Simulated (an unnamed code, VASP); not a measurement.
# Cross-check of SrO between VASP and the unnamed code, part 2 of 2

One calculation is typed for both programs; each brings its own data sets. How far apart do they land? The structure shown is the end of the unnamed-code relaxation below.

VASP 6.6.1 and the unnamed code.

So far: Starting point; the unnamed code: relaxation, HSE06.

## (3) VASP: single point, HSE06

Level of this step: HSE06; plane waves and PAW (Sr_sv, O) (VASP).

The same cell, functional, mesh and smearing now go to VASP, with its own data sets.

Lines of VASP's logs that name or quote its potential files are left out.

The run reads the wave functions of an earlier VASP run, which isn't shown here.

Input file INCAR:

```
SYSTEM = SrO
PREC = Accurate
ENCUT = 520
EDIFF = 1E-06
NELM = 100
ISMEAR = 0
SIGMA = 0.02
LREAL = .FALSE.
ALGO = Normal
LHFCALC = .TRUE.
AEXX = 0.25
GGA = PE
HFSCREEN = 0.208
LASPH = .TRUE.
NBANDS = 14
PRECFOCK = Fast
LORBIT = 11
LWAVE = .FALSE.
LCHARG = .FALSE.
KPAR = 8
ISIF = 2
```

Input file POSCAR:

```
SrO
1.0
    0.0000000000      2.5765794910      2.5765794910
    2.5765794910      0.0000000000      2.5765794910
    2.5765794910      2.5765794910      0.0000000000
Sr O
1 1
Direct
    0.5000000000      0.5000000000      0.5000000000
    0.0000000000      0.0000000000      0.0000000000
```

Input file KPOINTS:

```
Automatic mesh
0
Gamma
6 6 6
0 0 0
```

Potentials, in the order of the species: Sr_sv and O (PBE family, release 64).

Command:

```sh
$ mpirun -np 8 vasp_std
```

Numbers of over 12 decimals in the logs are rounded to 6 here.

The program printed:

```text
[banner, memory and clock lines left out]
running    8 mpi-ranks, on    1 nodes
 distrk:  each k-point on    1 cores,    8 groups
 distr:  one band on    1 cores,    1 groups

 POSCAR found type information on POSCAR SrO
 POSCAR found :  2 types and       2 ions
|                                                                             |
|           W    W    AA    RRRRR   N    N  II  N    N   GGGG   !!!           |
|           W    W   A  A   R    R  NN   N  II  NN   N  G    G  !!!           |
|           W    W  A    A  R    R  N N  N  II  N N  N  G       !!!           |
|           W WW W  AAAAAA  RRRRR   N  N N  II  N  N N  G  GGG   !            |
|           WW  WW  A    A  R   R   N   NN  II  N   NN  G    G                |
|           W    W  A    A  R    R  N    N  II  N    N   GGGG   !!!           |
|                                                                             |
|     For optimal performance we recommend to set                             |
|       NCORE = 2 up to number-of-cores-per-socket                            |
|     NCORE specifies how many cores store one orbital (NPAR=cpu/NCORE).      |
|     This setting can greatly improve the performance of VASP for DFT.       |
|     The default, NCORE=1 might be grossly inefficient on modern             |
|     multi-core architectures or massively parallel machines. Do your        |
|     Unfortunately you need to use the default for GW and RPA                |
|     calculations (for HF NCORE is supported but not extensively tested      |
|     yet).                                                                   |
|                                                                             |

 LDA part: xc-table for (Slater+PW92), standard interpolation
 found WAVECAR, reading the header
 POSCAR, INCAR and KPOINTS ok, starting setup
 FFT: planning ... GRIDC
 FFT: planning ... GRID_SOFT
 FFT: planning ... GRID
 reading WAVECAR
 the WAVECAR file was read successfully
 initial charge from wavefunction
 entering main loop
       N       E                     dE             d eps       ncg     rms          rms(c)
DAV:   1    -0.141874743879E+02   -0.14187E+02   -0.23033E-01   454   0.578E+00    0.246E+00
DAV:   2    -0.141834833067E+02    0.39911E-02   -0.22172E-02   574   0.145E+00    0.121E+00
DAV:   3    -0.141830930473E+02    0.39026E-03   -0.32621E-03   496   0.525E-01    0.615E-01
DAV:   4    -0.141825614715E+02    0.53158E-03   -0.61472E-04   556   0.231E-01    0.343E-01
DAV:   5    -0.141824472941E+02    0.11418E-03   -0.25802E-04   490   0.136E-01    0.207E-01
DAV:   6    -0.141824067170E+02    0.40577E-04   -0.23753E-05   710   0.579E-02    0.117E-01
DAV:   7    -0.141823968208E+02    0.98962E-05   -0.92734E-06   550   0.336E-02    0.633E-02
DAV:   8    -0.141823946567E+02    0.21641E-05   -0.36774E-06   556   0.195E-02    0.360E-02
DAV:   9    -0.141823942409E+02    0.41581E-06   -0.10536E-06   302   0.109E-02
   1 F= -.14182394E+02 E0= -.14182394E+02  d E =-.484095E-42
```

Parts of OUTCAR (step 3):

```text
ion  position               nearest neighbor table
   1  0.500  0.500  0.500-   2 2.58   2 2.58   2 2.58   2 2.58   2 2.58   2 2.58
   2  0.000  0.000  0.000-   1 2.58   1 2.58   1 2.58   1 2.58   1 2.58   1 2.58

  LATTYP: Found a face centered cubic cell.
 ALAT       =     5.1531589820

 Subroutine GETGRP returns: Found 48 space group operations
 (whereof 48 operations were pure point group operations)

The static configuration has the point symmetry O_h .

 Found     16 irreducible k-points:

   k-points           NKPTS =     16   k-points in BZ     NKDIM =    216   number of bands    NBANDS=     14

   dimension x,y,z NGX =    28 NGY =   28 NGZ =   28
   dimension x,y,z NGXF=    56 NGYF=   56 NGZF=   56

   ENCUT  =  520.0 eV  38.22 Ry    6.18 a.u.   6.78  6.78  6.78*2*pi/ulx,y,z

   NELECT =      16.0000    total number of electrons

 k-points in reciprocal lattice and weights: Automatic mesh
   0.00000000  0.00000000  0.00000000       0.005
   0.16666667  0.00000000  0.00000000       0.037
   0.33333333  0.00000000  0.00000000       0.037
   0.50000000  0.00000000  0.00000000       0.019
   0.16666667  0.16666667  0.00000000       0.028
   0.33333333  0.16666667  0.00000000       0.111
   0.50000000  0.16666667  0.00000000       0.111
  -0.33333333  0.16666667  0.00000000       0.111
  -0.16666667  0.16666667  0.00000000       0.056
[...]
-0.33333333  0.33333333  0.16666667       0.111
  -0.33333333  0.50000000  0.16666667       0.056

  exchange ACFDT corr.  =         0.00000000  see jH, gK, PRB 81, 115126

 average (electrostatic) potential at core
       1 -32.2339       2 -64.4557

 E-fermi :   0.7564

 k-point     1 :       0.0000    0.0000    0.0000
  band No.  band energies     occupation
    ...
      4     -14.1391      2.00000
      5     -14.1391      2.00000
      6       0.5680      2.00000
      7       0.5680      2.00000
      8       0.5680      2.00000
      9       5.9848      0.00000
     10       8.4235      0.00000
     11       8.4235      0.00000
     12       8.4235      0.00000
     13      10.6595      0.00000
    ...

 k-point     2 :       0.1667    0.0000    0.0000
  band No.  band energies     occupation
    ...
      4     -14.1582      2.00000
      5     -13.7908      2.00000
      6      -0.1517      2.00000
      7       0.2317      2.00000
      8       0.2317      2.00000
      9       7.1552      0.00000
     10       8.1906      0.00000
     11       8.9842      0.00000
     12       8.9842      0.00000
     13      11.3987      0.00000
    ...

 k-point     3 :       0.3333    0.0000    0.0000
  band No.  band energies     occupation
    ...
      4     -14.1957      2.00000
      5     -13.3250      2.00000
      6      -1.2338      2.00000
      7      -0.3557      2.00000
      8      -0.3557      2.00000
      9       8.3768      0.00000
     10       9.3621      0.00000
     11      10.3571      0.00000
     12      10.3571      0.00000
     13      13.0752      0.00000
    ...

  Total        0.1198106      0.1198106      0.1198106      0.0000000      0.0000000      0.0000000
  in kB        5.6110618      5.6110618      5.6110618      0.0000000      0.0000000      0.0000000
  external PRESSURE =       5.6110618 kB  Pullay stress =       0.0000000 kB

  energy-cutoff  :      520.00
  volume of cell :       34.21
      direct lattice vectors                 reciprocal lattice vectors
     0.000000000  2.576579491  2.576579491    -0.194055725  0.194055725  0.194055725
     2.576579491  0.000000000  2.576579491     0.194055725 -0.194055725  0.194055725
     2.576579491  2.576579491  0.000000000     0.194055725  0.194055725 -0.194055725

 POSITION                                       TOTAL-FORCE (eV/Angst)
 -----------------------------------------------------------------------------------
      2.57658      2.57658      2.57658        -0.000000      0.000000      0.000000
      0.00000      0.00000      0.00000         0.000000     -0.000000     -0.000000
 -----------------------------------------------------------------------------------
    total drift:                               -0.000000     -0.000000     -0.000000

  FREE ENERGIE OF THE ION-ELECTRON SYSTEM (eV)
  ---------------------------------------------------
  free  energy   TOTEN  =       -14.1823942409 eV

  energy  without entropy=      -14.1823942409  energy(sigma->0) =      -14.18239424

 total charge
# of ion       s       p       d       tot
------------------------------------------
    1        2.013   5.862   0.225   8.100
    2        1.554   3.453   0.000   5.007
--------------------------------------------------
tot          3.568   9.315   0.225  13.108

[... 3 further parts left out ...]
```

The run ends at a pressure of 0.56 GPa.

## (4) Side by side

Known differences besides the potentials themselves: exact exchange at q = 0 is treated differently, which shows on coarse meshes; VASP keeps PBE cores, the unnamed code makes them for the functional; the cutoff is 420 eV in the unnamed code and 520 eV in VASP; the unnamed code's pressure holds a Pulay correction, VASP's none; VASP takes a coarser grid for exact exchange (PRECFOCK = Fast). Total energies have different zeros and are not compared.

Both answers:

| quantity | unnamed code | VASP | difference |
| --- | --- | --- | --- |
| pressure (GPa) | 0.02 | 0.56 | -0.54 |
| gap on the k mesh (eV) | 4.794 | 4.743 | +0.051 |

A gap on the mesh is an upper bound, since the band edges may lie between its points.

## (5) Outcome

```json
{
  "difference in gap on the k mesh (single point, HSE06)": "0.051 eV",
  "difference in pressure (single point, HSE06)": "-0.54 GPa"
}
```

In words: The difference in gap on the k mesh is 0.051 eV (single point, HSE06), within the 0.08 eV picked in this series as the mark of a large difference. 1 further pair of this series is not shown here. How closely two codes agree says nothing of how well the functional describes the real material.

[Lines on the potential files, build, host, timing and source positions are cut from VASP's logs without a mark.]

[Logs are printed without paths, hosts, clocks, repeated set-up lines and the standing remarks that a program may print on its own settings, such as how far it seeks lower states.]

[Hosts, paths, dates, database ids (printed as entryN), source tags and the programs' standing remarks are cut or masked in the printed files.]

[VASP runs that did not converge can be left out without a line of their own.]
